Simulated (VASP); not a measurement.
# KMgH3 (Cmmm) in VASP: notebook, part 2 of 2

VASP 6.6.1. The steps go on from the part before.

## Step 3: Single point, r2SCAN (strain +0.0075 x Voigt [0, 0, 0, 1, 0, 0])

The input, POSCAR:

```
KMgH3
1.0
    4.0250000000      0.0000000000      0.0000000000
    0.0000000000      4.0250000000      0.0150937500
    0.0000000000      0.0150937500      4.0250000000
K Mg H
1 1 3
Direct
    0.0000000000      0.0000000000      0.0000000000
    0.5000000000      0.5000000000      0.5000000000
    0.0000000000      0.5000000000      0.5000000000
    0.5000000000      0.0000000000      0.5000000000
    0.5000000000      0.5000000000      0.0000000000
```

The input, INCAR.step1:

```
ALGO     = Normal         # electronic algorithm
EDIFF    = 1E-4           # SCF threshold, eV
ENCUT    = 520            # plane-wave cutoff, eV
GGA      = PE             # functional
ISMEAR   = 0              # smearing method
LASPH    = T              # aspherical terms in the spheres
LCHARG   = F              # write CHGCAR
LREAL    = F              # projectors in reciprocal space
LWAVE    = T              # write WAVECAR
NBANDS   = 15             # bands
NELM     = 60             # most SCF steps
PREC     = Accurate       # precision mode
SIGMA    = 0.05           # smearing width, eV
```

The input, INCAR.step2:

```
ALGO     = Normal         # electronic algorithm
EDIFF    = 1E-6           # SCF threshold, eV
ENCUT    = 520            # plane-wave cutoff, eV
ISIF     = 2              # what is computed and relaxed
ISMEAR   = 0              # smearing method
ISTART   = 1            
LASPH    = T              # aspherical terms in the spheres
LCHARG   = F              # write CHGCAR
LMIXTAU  = T            
LREAL    = F              # projectors in reciprocal space
LWAVE    = F              # write WAVECAR
METAGGA  = R2SCAN         # meta-GGA
NBANDS   = 15             # bands
NELM     = 60             # most SCF steps
PREC     = Accurate       # precision mode
SIGMA    = 0.05           # smearing width, eV
```

The input, KPOINTS:

```
k-points
0
Gamma
  6 6 6
```

Potentials or basis: VASP PAW PBE potentials, release 64 (K_sv, Mg, H).

The run is started by

```bash
cat potpaw_PBE.64/K_sv/POTCAR potpaw_PBE.64/Mg/POTCAR potpaw_PBE.64/H/POTCAR > POTCAR
cp INCAR.step1 INCAR
mpirun -np 1 vasp_std > vasp.out
cp INCAR.step2 INCAR
mpirun -np 1 vasp_std > vasp.out
```

OUTCAR:

```text
EDIFF = 1E-6
   ENCUT = 520
   ISIF = 2
   ISMEAR = 0
   ISTART = 1
   LASPH = T
   LREAL = F
   METAGGA = R2SCAN
   NELM = 60
   PREC = Accurate

 ion  position               nearest neighbor table
   1  0.000  0.000  0.000-   2 3.48   2 3.48   2 3.48   2 3.48   2 3.49   2 3.49   2 3.49   2 3.49

   2  0.500  0.500  0.500-   3 2.01   3 2.01   5 2.01   5 2.01   4 2.01   4 2.01   1 3.48   1 3.48
                             1 3.48   1 3.48   1 3.49   1 3.49   1 3.49   1 3.49
[... 635 lines left out ...]
 [... further k-points ...]
[... 5 lines left out ...]
  --------------------------------------------------------------------------------------
  -------------------------------------------------------------------------------------
  Total       -0.4377936     -0.4371919     -0.4371919      0.0000000     -0.1244224      0.0000000
  in kB      -10.7569334    -10.7421482    -10.7421482      0.0000000     -3.0571570      0.0000000
  external PRESSURE =     -10.7470766 kB  Pullay stress =       0.0000000 kB

 VOLUME and BASIS-vectors are now :
 -----------------------------------------------------------------------------
  energy-cutoff  :      520.00
  volume of cell :       65.21
      direct lattice vectors                 reciprocal lattice vectors
     4.025000000  0.000000000  0.000000000     0.248447205  0.000000000  0.000000000
     0.000000000  4.025000000  0.015093750     0.000000000  0.248450699 -0.000931690
     0.000000000  0.015093750  4.025000000     0.000000000 -0.000931690  0.248450699

 POSITION                                       TOTAL-FORCE (eV/Angst)
 -----------------------------------------------------------------------------------
      0.00000      0.00000      0.00000         0.000000     -0.000000      0.000000
      2.01250      2.02005      2.02005         0.000000      0.000000      0.000000
      0.00000      2.02005      2.02005         0.000000     -0.000000      0.000000
      2.01250      0.00755      2.01250         0.000000     -0.000000      0.000000
      2.01250      2.01250      0.00755         0.000000      0.000000      0.000000
 -----------------------------------------------------------------------------------
    total drift:                                0.000000      0.000000     -0.000000

  FREE ENERGIE OF THE ION-ELECTRON SYSTEM (eV)
  ---------------------------------------------------
  free  energy   TOTEN  =       -22.3209173914 eV

  energy  without entropy=      -22.3209173914  energy(sigma->0) =      -22.32091739
```

OUTCAR.step1:

```text
EDIFF = 1E-4
   ENCUT = 520
   GGA = PE
   ISMEAR = 0
[... 669 lines left out ...]
      2.01250      2.02005      2.02005         0.000000     -0.000000      0.000000
      0.00000      2.02005      2.02005         0.000000     -0.000000      0.000000
      2.01250      0.00755      2.01250         0.000000     -0.000000      0.000000
      2.01250      2.01250      0.00755         0.000000     -0.000000      0.000000
 -----------------------------------------------------------------------------------
    total drift:                                0.000000      0.000000     -0.000000

  FREE ENERGIE OF THE ION-ELECTRON SYSTEM (eV)
  ---------------------------------------------------
  free  energy   TOTEN  =       -14.0019067699 eV

  energy  without entropy=      -14.0019067699  energy(sigma->0) =      -14.00190677
```

It took 3.9 min on 1 thread of Intel Xeon 8259CL, shared host; peak memory 0.21 GiB.

What came out:

```
Free energy            : -22.3209 eV
Pressure               : -1.1 GPa
Band gap on the k mesh : 3.08 eV, indirect (least direct gap 5.12 eV)
```

Levels at points of the mesh, in eV from the valence-band top:
```tsv
k point	band 4	band 5	band 6	band 7	band 8	band 9	band 10	band 11
(0.00, 0.00, 0.00)	-12.81	-5.46	-0.43	-0.43	6.48	6.48	6.48	8.85
(0.50, 0.00, 0.00)	-12.79	-3.80	-2.70	0.00	6.04	6.08	6.54	8.33
(0.00, 0.50, 0.00)	-12.79	-3.80	-2.70	0.00	6.05	6.06	6.54	8.33
(0.50, 0.50, 0.00)	-12.77	-2.82	-1.92	-1.92	4.28	6.91	7.63	7.63
(0.00, 0.50, 0.50)	-12.77	-2.82	-1.94	-1.89	4.28	6.92	7.62	7.64
(0.50, 0.50, 0.50)	-12.94	-2.09	-2.06	-2.04	3.08	6.30	6.34	6.37
```

Caveat: the cell differs from its parent crystal (strain +0.0075 x Voigt [0, 0, 0, 1, 0, 0]); the PAW data sets were made with another functional, which shifts forces and pressure a little. A k mesh can miss the band edges.

## Step 4: Single point, r2SCAN (strain +0.0025 x Voigt [0, 0, 0, 1, 0, 0])

Edit POSCAR of step 3 so:

```diff
@@ -3,4 +3,4 @@
     4.0250000000      0.0000000000      0.0000000000
-    0.0000000000      4.0250000000      0.0150937500
-    0.0000000000      0.0150937500      4.0250000000
+    0.0000000000      4.0250000000      0.0050312500
+    0.0000000000      0.0050312500      4.0250000000
 K Mg H
```

The input, INCAR.step1:

```
  PREC = Accurate
  ENCUT = 520
  ISMEAR = 0
  SIGMA = 0.05
  LREAL = False
  LASPH = True
  NELM = 60
  NBANDS = 15
  GGA = PE
  ALGO = Normal
  EDIFF = 1E-4
  LWAVE = True
  LCHARG = False
```

The input, INCAR.step2:

```
  PREC = Accurate
  ENCUT = 520
  EDIFF = 1E-7
  ISMEAR = 0
  SIGMA = 0.05
  LREAL = False
  LASPH = True
  NELM = 60
  ALGO = Normal
  ISIF = 2
  LWAVE = False
  LCHARG = False
  METAGGA = R2SCAN
  LMIXTAU = True
  NBANDS = 15
  ISTART = 1
```

The input, KPOINTS:

```
regular mesh
0
Gamma
  6 6 6
```

Potentials or basis: VASP PAW PBE potentials, release 64 (K_sv, Mg, H).

The run is started by

```bash
cat potpaw_PBE.64/K_sv/POTCAR potpaw_PBE.64/Mg/POTCAR potpaw_PBE.64/H/POTCAR > POTCAR
cp INCAR.step1 INCAR
mpirun -np 1 vasp_std > vasp.out
cp INCAR.step2 INCAR
mpirun -np 1 vasp_std > vasp.out
```

OUTCAR:

```text
PREC = Accurate
   ENCUT = 520
   EDIFF = 1E-7
   ISMEAR = 0
   LREAL = False
   LASPH = True
   NELM = 60
   ISIF = 2
   METAGGA = R2SCAN
   ISTART = 1

 ion  position               nearest neighbor table
   1  0.000  0.000  0.000-   2 3.48   2 3.48   2 3.48   2 3.48   2 3.49   2 3.49   2 3.49   2 3.49

   2  0.500  0.500  0.500-   3 2.01   3 2.01   5 2.01   5 2.01   4 2.01   4 2.01   1 3.48   1 3.48
                             1 3.48   1 3.48   1 3.49   1 3.49   1 3.49   1 3.49
   3  0.000  0.500  0.500-   2 2.01   2 2.01
   4  0.500  0.000  0.500-   2 2.01   2 2.01
   5  0.500  0.500  0.000-   2 2.01   2 2.01

  LATTYP: Found a base centered orthorhombic cell.
 ALAT       =     5.6850943266
 B/A-ratio  =     1.0025031289
 C/A-ratio  =     0.7079917709

  Lattice vectors:

 A1 = (   0.0000000000,  -0.0050312500,  -4.0250000000)
 A2 = (   0.0000000000,   4.0250000000,   0.0050312500)
 A3 = (   4.0250000000,   0.0000000000,   0.0000000000)

Analysis of symmetry for initial positions (statically):
=====================================================================
 Subroutine PRICEL returns:
 Original cell was already a primitive cell.

 Routine SETGRP: Setting up the symmetry group for a
[... 189 lines left out ...]
      6      -0.9845      2.00000
      7      -0.9845      2.00000
      8       5.9218      0.00000
      9       5.9224      0.00000
     10       5.9231      0.00000
     11       8.2948      0.00000
     12       8.2951      0.00000
     13       9.3406      0.00000
     14       9.3471      0.00000
[... 401 lines left out ...]
      2     -13.5426      2.00000
      3     -13.4824      2.00000
      4     -13.3743      2.00000
      5      -3.6402      2.00000
      6      -2.6653      2.00000
      7      -1.9536      2.00000
      8       4.6132      0.00000
      9       4.7366      0.00000
     10       6.4072      0.00000
     11       7.1250      0.00000
     12       8.4641      0.00000
     13       9.3117      0.00000
     14      10.6571      0.00000
     15      11.1259      0.00000

 [... further k-points ...]
[... 5 lines left out ...]
  --------------------------------------------------------------------------------------
  -------------------------------------------------------------------------------------
  Total       -0.4375589     -0.4375131     -0.4375131      0.0000000     -0.0415714      0.0000000
  in kB      -10.7510303    -10.7499069    -10.7499069      0.0000000     -1.0214294      0.0000000
  external PRESSURE =     -10.7502814 kB  Pullay stress =       0.0000000 kB

 VOLUME and BASIS-vectors are now :
 -----------------------------------------------------------------------------
  energy-cutoff  :      520.00
  volume of cell :       65.21
      direct lattice vectors                 reciprocal lattice vectors
     4.025000000  0.000000000  0.000000000     0.248447205  0.000000000  0.000000000
     0.000000000  4.025000000  0.005031250     0.000000000  0.248447593 -0.000310559
     0.000000000  0.005031250  4.025000000     0.000000000 -0.000310559  0.248447593

 POSITION                                       TOTAL-FORCE (eV/Angst)
 -----------------------------------------------------------------------------------
      0.00000      0.00000      0.00000         0.000000     -0.000000      0.000000
      2.01250      2.01502      2.01502         0.000000     -0.000000      0.000000
      0.00000      2.01502      2.01502         0.000000      0.000000      0.000000
      2.01250      0.00252      2.01250         0.000000      0.000000      0.000000
      2.01250      2.01250      0.00252         0.000000      0.000000      0.000000
 -----------------------------------------------------------------------------------
    total drift:                                0.000000      0.000000     -0.000000

  FREE ENERGIE OF THE ION-ELECTRON SYSTEM (eV)
  ---------------------------------------------------
  free  energy   TOTEN  =       -22.3212996757 eV

  energy  without entropy=      -22.3212996757  energy(sigma->0) =      -22.32129968
```

Wall time 4.3 min (1 thread of Intel Xeon 8259CL, shared host); peak memory 0.21 GiB.

Results:

| Item | Value |
| --- | --- |
| Free energy | -22.3213 eV |
| Pressure | -1.1 GPa |
| Band gap on the k mesh | 3.08 eV, indirect (least direct gap 5.13 eV) |

Caveat: the cell differs from its parent crystal (strain +0.0025 x Voigt [0, 0, 0, 1, 0, 0]); the PAW data sets were made with another functional, which shifts forces and pressure a little. A k mesh can miss the band edges.

## Step 5: Overview

```tsv
cell	gap on the mesh (eV)	pressure (GPa)
a = 4.025 Å, angles 89.3, 90.0, 90.0°, 5 atoms	3.08	-1.1
a = 4.025 Å, angles 89.6, 90.0, 90.0°, 5 atoms	3.08	-1.1
a = 4.025 Å, angles 89.9, 90.0, 90.0°, 5 atoms	3.08	-1.1
```

Alike in all rows: task single point; level r2SCAN; potentials or basis VASP PAW PBE potentials, release 64 (K_sv, Mg, H); no spin polarisation; k mesh 6 × 6 × 6; cutoff (eV) 520; smearing gaussian 0.05 eV.

Caveats: the PAW data sets were made with another functional, which shifts forces and pressure a little.

Total energies depend on the potentials used, so only differences within one code and one set of settings carry meaning.
